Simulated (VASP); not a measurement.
# GdAgSe2 (P-3m1) in VASP: single point with PBEsol+U

Aim: the single point of GdAgSe2 with PBEsol+U.

All numbers are computed with VASP 6.6.1; they aren't measurements. Logs are shortened: lines on timing, memory, paths and dates and some standing lists are left out, and cuts for length are marked.

### 1 The cell of the first run

The structure is trigonal, space group P-3m1 (No. 164). The conventional cell has a = 4.103 Å, b = 4.103 Å, c = 6.706 Å, α = 90.00°, β = 90.00°, γ = 120.00°. Ag (site symmetry -3m) has 6 Se at 2.91 Å and 2 Gd at 3.35 Å within 3.8 Å. Gd (site symmetry -3m) has 6 Se at 2.90 Å and 2 Ag at 3.35 Å within 3.8 Å. Within 3.8 Å of Se (site symmetry 3m) lie 3 Gd at 2.90 Å and 3 Ag at 2.91 Å.

### 2 Single point, PBEsol+U, collinear spin, ferromagnetic start

Input file INCAR:

```
ALGO = Normal
EDIFF = 1E-7
ENCUT = 520
GGA = PS
ISIF = 2
ISMEAR = 0
ISPIN = 2
LASPH = T
LCHARG = F
LDAU = T
LDAUJ = 0 0 0
LDAUL = -1 3 -1
LDAUPRINT = 1
LDAUTYPE = 2
LDAUU = 0 5 0
LMAXMIX = 6
LORBIT = 11
LREAL = F
LWAVE = F
MAGMOM = 0 7 0 0
NBANDS = 32
NELM = 150
PREC = Accurate
SIGMA = 0.05
```

Input file KPOINTS:

```
k-points
0
Gamma
  5 5 3
```

Input file POSCAR:

```
GdAgSe2
1.0
    4.1032684500      0.0000000000      0.0000000000
   -2.0516342300      3.5535347200      0.0000000000
    0.0000000000      0.0000000000      6.7056843200
Ag Gd Se
1 1 2
Direct
    0.0000000000      0.0000000000      0.5000000000
    0.0000000000      0.0000000000      0.0000000000
    0.3333333333      0.6666666667      0.2490769000
    0.6666666667      0.3333333333      0.7509231000
```

Potentials or basis: VASP PAW PBE potentials, release 64 (Ag, Gd, Se).

The run is started by

```console
> cat potpaw_PBE.64/Ag/POTCAR potpaw_PBE.64/Gd/POTCAR potpaw_PBE.64/Se/POTCAR > POTCAR
> mpirun -np 1 vasp_std > vasp.out
```

OUTCAR:

```text
EDIFF = 1E-7
   ENCUT = 520
   GGA = PS
   ISIF = 2
   ISMEAR = 0
   ISPIN = 2
   LASPH = T
   LORBIT = 11
   LREAL = F
   NELM = 150
   PREC = Accurate

 ion  position               nearest neighbor table
   1  0.000  0.000  0.500-   4 2.91   3 2.91   4 2.91   3 2.91   4 2.91   3 2.91   2 3.35   2 3.35

   2  0.000  0.000  0.000-   4 2.90   3 2.90   4 2.90   3 2.90   4 2.90   3 2.90   1 3.35   1 3.35

   3  0.333  0.667  0.249-   2 2.90   2 2.90   2 2.90   1 2.91   1 2.91   1 2.91
   4  0.667  0.333  0.751-   2 2.90   2 2.90   2 2.90   1 2.91   1 2.91   1 2.91

  LATTYP: Found a hexagonal cell.
 ALAT       =     4.1032684500
 C/A-ratio  =     1.6342299807

  Lattice vectors:

 A1 = (   4.1032684500,   0.0000000000,   0.0000000000)
 A2 = (  -2.0516342300,   3.5535347200,   0.0000000000)
 A3 = (   0.0000000000,   0.0000000000,   6.7056843200)

Analysis of symmetry for initial positions (statically):
=====================================================================
 Subroutine PRICEL returns:
 Original cell was already a primitive cell.

 Routine SETGRP: Setting up the symmetry group for a
 hexagonal supercell.

 Subroutine GETGRP returns: Found 12 space group operations
 (whereof 12 operations were pure point group operations)
 out of a pool of 24 trial point group operations.

The static configuration has the point symmetry D_3d.

Analysis of symmetry for dynamics (positions and initial velocities):
=====================================================================
 Subroutine PRICEL returns:
 Original cell was already a primitive cell.

 Routine SETGRP: Setting up the symmetry group for a
 hexagonal supercell.

 Subroutine GETGRP returns: Found 12 space group operations
 (whereof 12 operations were pure point group operations)
 out of a pool of 24 trial point group operations.

The dynamic configuration has the point symmetry D_3d.

[... 183 lines left out ...]
  o =  0.9915  v =  0.0000 -0.8121  0.1875  0.0000  0.3751 -0.4058  0.0000  0.0000  0.0000  0.0000  0.0000  0.0000  0.0000  0.0000      0.0000  0.0000  0.0000  0.0000  0.0000  0.0000  0.0000  0.0000  0.0000  0.0000  0.0000  0.0000  0.0000  0.0000
  o =  0.9915  v =  0.0000  0.4058  0.3751  0.0000 -0.1875 -0.8121 -0.0000  0.0000  0.0000  0.0000  0.0000  0.0000  0.0000  0.0000      0.0000  0.0000  0.0000  0.0000  0.0000  0.0000  0.0000  0.0000  0.0000  0.0000  0.0000  0.0000  0.0000  0.0000
  o =  0.9918  v = -0.7879 -0.0000  0.0000 -0.6158  0.0000 -0.0000  0.0000  0.0000  0.0000  0.0000  0.0000  0.0000  0.0000  0.0000      0.0000  0.0000  0.0000  0.0000  0.0000  0.0000  0.0000  0.0000  0.0000  0.0000  0.0000  0.0000  0.0000  0.0000

 number of electron      40.9999994 magnetization       6.9999988

 Free energy of the ion-electron system (eV)
  ---------------------------------------------------
  ext. energy  EPLUGINS =         0.00000000
  ---------------------------------------------------
  free energy    TOTEN  =       -27.38347264 eV

  energy without entropy =      -27.38347264  energy(sigma->0) =      -27.38347264

 E-fermi :   3.9281     XC(G=0): -10.2364

 val. band max:        3.5712410535   @ k =   0.0000   0.0000   0.3333
 cond. band min:       4.5737209703   @ k =   0.4000  -0.0000   0.3333
 fundamental gap:      1.0024799168
 Fermi energy:         3.9280551364

 spin component 1

 k-point     1 :       0.0000    0.0000    0.0000
  band No.  band energies     occupation
      1     -41.4047      1.00000
      2     -18.8308      1.00000
      3     -18.6883      1.00000
      4     -18.6883      1.00000
      5      -9.2049      1.00000
      6      -8.2918      1.00000
[... 409 lines left out ...]
     31       9.6045      0.00000
     32      10.3322      0.00000
 Fermi energy:         3.9280551364

 spin component 2

 k-point     1 :       0.0000    0.0000    0.0000
  band No.  band energies     occupation
      1     -38.2629      1.00000
      2     -16.6762      1.00000
      3     -16.4623      1.00000
      4     -16.4623      1.00000
      5      -9.2045      1.00000
      6      -8.2268      1.00000
[... 409 lines left out ...]
     31      10.3708      0.00000
     32      10.8592      0.00000

------------------------ aborting loop because EDIFF is reached ----------------------------------------

  FORCE on cell =-STRESS in cart. coord.  units (eV):
  Direction    XX          YY          ZZ          XY          YZ          ZX
  --------------------------------------------------------------------------------------
  -------------------------------------------------------------------------------------
  Total       -1.3125377     -1.3125377     -1.6815987      0.0000000      0.0000000      0.0000000
  in kB      -21.5074433    -21.5074433    -27.5549327      0.0000000      0.0000000      0.0000000
  external PRESSURE =     -23.5232731 kB  Pullay stress =       0.0000000 kB

 VOLUME and BASIS-vectors are now :
 -----------------------------------------------------------------------------
  energy-cutoff  :      520.00
  volume of cell :       97.78
      direct lattice vectors                 reciprocal lattice vectors
     4.103268450  0.000000000  0.000000000     0.243708159  0.140704971  0.000000000
    -2.051634230  3.553534720  0.000000000     0.000000000  0.281409942  0.000000000
     0.000000000  0.000000000  6.705684320     0.000000000  0.000000000  0.149127211

 POSITION                                       TOTAL-FORCE (eV/Angst)
 -----------------------------------------------------------------------------------
      0.00000      0.00000      3.35284         0.000000      0.000000      0.000000
      0.00000      0.00000      0.00000         0.000000      0.000000      0.000000
     -0.00000      2.36902      1.67023        -0.000000     -0.000000      0.115266
      2.05163      1.18451      5.03545         0.000000      0.000000     -0.115266
 -----------------------------------------------------------------------------------
    total drift:                                0.000000     -0.000000      0.000000

  FREE ENERGIE OF THE ION-ELECTRON SYSTEM (eV)
  ---------------------------------------------------
  free  energy   TOTEN  =       -27.3834726390 eV

  energy  without entropy=      -27.3834726390  energy(sigma->0) =      -27.38347264

 total charge

# of ion       s       p       d       f       tot
--------------------------------------------------
    1        0.276   0.192   9.272   0.000   9.740
    2        2.028   5.613   0.506   6.971  15.119
    3        1.447   2.388   0.023   0.000   3.858
    4        1.447   2.388   0.023   0.000   3.858
--------------------------------------------------
tot          5.200  10.580   9.824   6.971  32.575

 magnetization (x)

# of ion       s       p       d       f       tot
--------------------------------------------------
    1       -0.001  -0.001  -0.008   0.000  -0.010
    2       -0.004  -0.076   0.061   6.889   6.870
    3       -0.002  -0.033   0.001   0.000  -0.034
    4       -0.002  -0.033   0.001   0.000  -0.034
--------------------------------------------------
tot         -0.009  -0.142   0.055   6.889   6.792
```

Run time: 1.8 min. Hardware: 1 thread of AMD EPYC 7R43 (Zen 3), shared host; peak memory 0.26 GiB.

Results:

```
Free energy                                           : -27.3835 eV
Pressure                                              : -2.4 GPa
Largest force                                         : 0.115 eV/Å
Band gap on the k mesh                                : 1.00 eV (least direct gap 1.27 eV)
Net moment                                            : 7.00 μB per cell
Site moments                                          : Ag -0.01; Gd +6.87; Se -0.03 μB
Valence electrons inside the program's atomic spheres : Ag 9.74; Gd 15.12; Se 3.86
```

Forces on the atoms (eV/Å):
```
Ag   0.000  0.000  0.000
Gd   0.000  0.000  0.000
Se   0.000  0.000  0.115
Se   0.000  0.000 -0.115
```

Eigenvalues of the final occupation matrices:
| site | spin | trace | eigenvalues |
| --- | --- | --- | --- |
| site 2 f | 1 | 6.94 | 0.99 0.99 0.99 0.99 0.99 0.99 0.99 |
| site 2 f | 2 | 0.04 | 0.00 0.00 0.00 0.00 0.01 0.01 0.01 |

Caveat: the PAW data sets were made with another functional, which shifts forces and pressure a little; spin-orbit coupling is left out, which moves the levels of the heavy elements; a cell with one magnetic atom can't hold antiferromagnetic order, which such compounds often take.
